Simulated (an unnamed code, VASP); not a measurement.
# SiC (Moissanite 3C) in two plane-wave programs, part 3 of 3

Aim: how closely do two programs agree when they are given the same cell, functional and k mesh? The cell is taken from a series of runs on this material, whose earlier steps may have relaxed, scaled, displaced or heated it; both programs get it as it stands.

VASP 6.6.1 and the unnamed code.

So far: The starting structure; the unnamed code: zone-centre phonons, PBE, pair 1; VASP: zone-centre phonons, PBE, pair 1; Differences.

### 5. VASP: zone-centre phonons, PBE, pair 2

Level of this step: PBE; plane waves and PAW (C, Si) (VASP).

Second derivatives magnify differences that forces hide, and they need a tight electronic threshold. The cell compared in this pair holds 20.14 Å³, against 19.85 Å³ for the pair before.

Input file INCAR:

```
SYSTEM = SiC
PREC = Accurate
ENCUT = 600
EDIFF = 1E-08
NELM = 120
ISMEAR = 0
SIGMA = 0.01
LREAL = .FALSE.
ALGO = Normal
GGA = PE
NBANDS = 10
LORBIT = 11
LWAVE = .FALSE.
LCHARG = .FALSE.
ISIF = 2
IBRION = 8
LEPSILON = .TRUE.
LASPH = .TRUE.
GGA_COMPAT = .FALSE.
EFERMI = MIDGAP
KPAR = 2
```

Input file POSCAR:

```
SiC
1.0
    0.0000000000      2.1241606842      2.2322015329
    2.1241606842      0.0000000000      2.2322015329
    2.1241606842      2.1241606842      0.0000000000
C Si
1 1
Direct
    0.7500000000      0.7500000000      0.7500000000
    0.0000000000      0.0000000000      0.0000000000
```

Input file KPOINTS:

```
Automatic mesh
0
Gamma
12 12 12
0 0 0
```

PAW data sets: C and Si (PBE family, release 64).

The run is started by

```sh
> mpirun -np 2 vasp_std
```

Numbers of over 12 decimals in the logs are rounded to 6 here.

What it wrote:

```text
[... set-up lines as in an earlier step ...]
 entering main loop
       N       E                     dE             d eps       ncg     rms          rms(c)
DAV:   1     0.573980066988E+01    0.57398E+01   -0.44490E+03  3348   0.768E+02
DAV:   2    -0.162494100844E+02   -0.21989E+02   -0.20986E+02  4336   0.118E+02
DAV:   3    -0.169343375118E+02   -0.68493E+00   -0.68362E+00  3852   0.183E+01
DAV:   4    -0.169371897744E+02   -0.28523E-02   -0.28519E-02  3784   0.146E+00
[...]
DAV:  13    -0.150089402964E+02   -0.48955E-07   -0.67787E-08  3694   0.203E-03    0.105E-03
DAV:  14    -0.150089402862E+02    0.10288E-07   -0.54623E-09  1948   0.540E-04    0.396E-04
DAV:  15    -0.150089402876E+02   -0.14478E-08   -0.60247E-10  1698   0.194E-04
   1 F= -.15008940E+02 E0= -.15008940E+02  d E =0.000000E+00
 Linear response reoptimize wavefunctions to high precision
DAV:   1    -0.150089402884E+02   -0.75283E-09   -0.46217E-11  1916   0.541E-05
DAV:   2    -0.150089402883E+02    0.97771E-11   -0.29379E-12  1658   0.164E-05
 Linear response G [H, r] |phi>, progress :
  Direction:   1
[...]
RMM:  11    -0.137587233782E-01    0.29046E-09   -0.68154E-10 11741   0.139E-06    0.203E-07
 first order change of Fermi-energy  -0.84298E-05
 force on displaced ion       2 direction 1 : -20.039   0.000   0.000
 Born effective charge ion    2 direction 1 :   2.689   0.000   0.000
 Linear response progress:
  Degree of freedom:   4/  4
       N       E                     dE             d eps       ncg     rms          rms(c)
RMM:   1    -0.163399123507E-01   -0.16340E-01   -0.33678E-03 13201   0.882E-01
RMM:   2    -0.144511561983E-01    0.18888E-02   -0.60021E-04  8683   0.193E-01    0.134E-01
RMM:   3    -0.143742859318E-01    0.76870E-04   -0.60609E-05  8816   0.540E-02    0.767E-02
RMM:   4    -0.144667688939E-01   -0.92483E-04   -0.61267E-05  8716   0.565E-02    0.102E-02
[...]
RMM:   9    -0.144439621251E-01   -0.17633E-07   -0.91640E-10  9475   0.271E-05    0.102E-05
RMM:  10    -0.144439384020E-01    0.23723E-07   -0.30481E-09  9396   0.630E-06    0.108E-06
RMM:  11    -0.144439377226E-01    0.67938E-09   -0.70699E-10  6842   0.125E-06    0.251E-07
 first order change of Fermi-energy  -0.38414E+00
 force on displaced ion       2 direction 3 :  -0.000  -0.000 -20.638
 Born effective charge ion    2 direction 3 :   0.000   0.000   2.788
 Born effective charges drift removed
 Linear response finished
```

OUTCAR, selected parts (step 5):

```text
  Total        1.7579061      1.7579061     -0.0329657      0.0000000     -0.0000000     -0.0000000
  in kB      139.8196255    139.8196255     -2.6220161      0.0000000     -0.0000000     -0.0000000
  external PRESSURE =      92.3390783 kB  Pullay stress =       0.0000000 kB

 POSITION                                       TOTAL-FORCE (eV/Angst)
 -----------------------------------------------------------------------------------
      3.18624      3.18624      3.34830        -0.000000     -0.000000     -0.000000
      0.00000      0.00000      0.00000         0.000000      0.000000      0.000000
 -----------------------------------------------------------------------------------
    total drift:                               -0.000000     -0.000000      0.000000

 MACROSCOPIC STATIC DIELECTRIC TENSOR (including local field effects in DFT)
 ------------------------------------------------------
           6.866968     0.000000     0.000000
          -0.000000     6.866968     0.000000
           0.000000     0.000000     7.078287
 ------------------------------------------------------

 MACROSCOPIC STATIC DIELECTRIC TENSOR IONIC CONTRIBUTION
 ------------------------------------------------------
           3.244718     0.000000     0.000000
           0.000000     3.244718     0.000000
           0.000000     0.000000     3.384669
 ------------------------------------------------------

[... 1 part as in an earlier step ...]

[... 1 further part left out ...]
```

### 6. The unnamed code: zone-centre phonons, PBE, pair 2

The same cell, functional and mesh now go to the unnamed code, which takes its cutoff from its data sets.

The cell is taken from a series of runs on this material, whose earlier steps may have relaxed, scaled, displaced or heated it; both programs get it as it stands.

Input file input.yaml:

```yaml
crystal:
  lattice:
    - [0.0, 2.1241606842, 2.2322015329]
    - [2.1241606842, 0.0, 2.2322015329]
    - [2.1241606842, 2.1241606842, 0.0]
  atoms:
    - { symbol: C, position: [0.75, 0.75, 0.75] }
    - { symbol: Si, position: [0.0, 0.0, 0.0] }
kpoints:
  mp_grid: { grid: [12, 12, 12] }
hamiltonian:
  xc: pbe
  pseudopotentials: { kind: paw, paw: { folder: soft_1 } }
scf:
  occupations: { method: fixed }
output:
  eigenvalues: true
phonons:
  method: dfpt
  dielectric: true
  rigid_motions: translations
```

The run is started by

```sh
> dft run input.yaml --threads 4 --pin off --max-ram 10240MiB --backend cpu --events-out ev --progress --plain --runs-dir out
```

What it wrote:

```text
[...]
Crystal: 2 atoms, lattice volume = 20.144 Å³
Basis set: ecut = 420 eV, 371 PW (Γ), exchange–correlation on 48×48×48 points (8 copies of the dense FFT grid, shifted against one another)
Bands: 8, of which v1, the nominal top of the filled ones, is band 4 counted from 1 (3 counted from 0)
Symmetry: 8 space group operations
k-points: 868 of 1728 (irreducible under 1 space group operation, time reversal used)
[...]
optical modes at Γ + LO–TO along q̂ = [1.0000, 0.0000, 0.0000]:
      ω (cm⁻¹)  modes    IR ((D/Å)²/amu)
[...]
optical modes at Γ + LO–TO along q̂ = [0.0000, 1.0000, 0.0000]:
      ω (cm⁻¹)  modes    IR ((D/Å)²/amu)
[...]
817.24      1            21.6607
        979.39      1            20.1202
  optical modes at Γ + LO–TO along q̂ = [0.0000, 0.0000, 1.0000]:
      ω (cm⁻¹)  modes    IR ((D/Å)²/amu)
        805.21      2            40.2405
        996.14      1            21.6607
[key lines of the parts left out:]
SCF converged after 8 iterations
Free energy (F): -887.109429 eV
Fermi energy:    9.957123 eV
```

The job ended after 33 s (4 threads of Arm Neoverse V1, shared host; peak memory 0.93 GiB).

### 7. Side by side

Both answers:

```
                                     quantity  unnamed  VASP  difference
                                        ε∞ xx    6.85   6.87     -0.19 %
                                        ε∞ yy    6.85   6.87     -0.19 %
                                        ε∞ zz    7.07   7.08     -0.12 %
 Born charge of C1 (mean of the diagonal) (e)   -2.74  -2.72       -0.02
Born charge of Si2 (mean of the diagonal) (e)    2.74   2.72       +0.02
                   optical mode 1 to 2 (cm⁻¹)   805.2  804.8     +0.05 %
                        optical mode 3 (cm⁻¹)   817.2  816.7     +0.06 %
```

Modes are paired by rising frequency, not by their patterns, so a pair may set unlike modes beside each other; they are those without the splitting of longitudinal modes.

### 8. What came out

- r.m.s. difference of the optical zone-centre modes, each program's sorted by frequency (zone-centre phonons, PBE, pair 1): 0.51 cm⁻¹
- r.m.s. difference of the optical zone-centre modes, each program's sorted by frequency (zone-centre phonons, PBE, pair 2): 0.44 cm⁻¹

What this shows: The r.m.s. difference of the optical zone-centre modes, each program's sorted by frequency is 0.51 cm⁻¹ (zone-centre phonons, PBE, pair 1). Such differences can come from data sets, numerical settings and the points named under the comparisons, not from the functional's error against experiment.

[Lines on the potential files, build, host, timing and source positions are cut from VASP's logs without a mark.]

[Logs are printed without paths, hosts, clocks, repeated set-up lines and the standing remarks that a program may print on its own settings, such as how far it seeks lower states.]

[Hosts, paths, dates, database ids (printed as entryN), source tags and the programs' standing remarks are cut or masked in the printed files.]

[VASP runs that did not converge can be left out without a line of their own.]
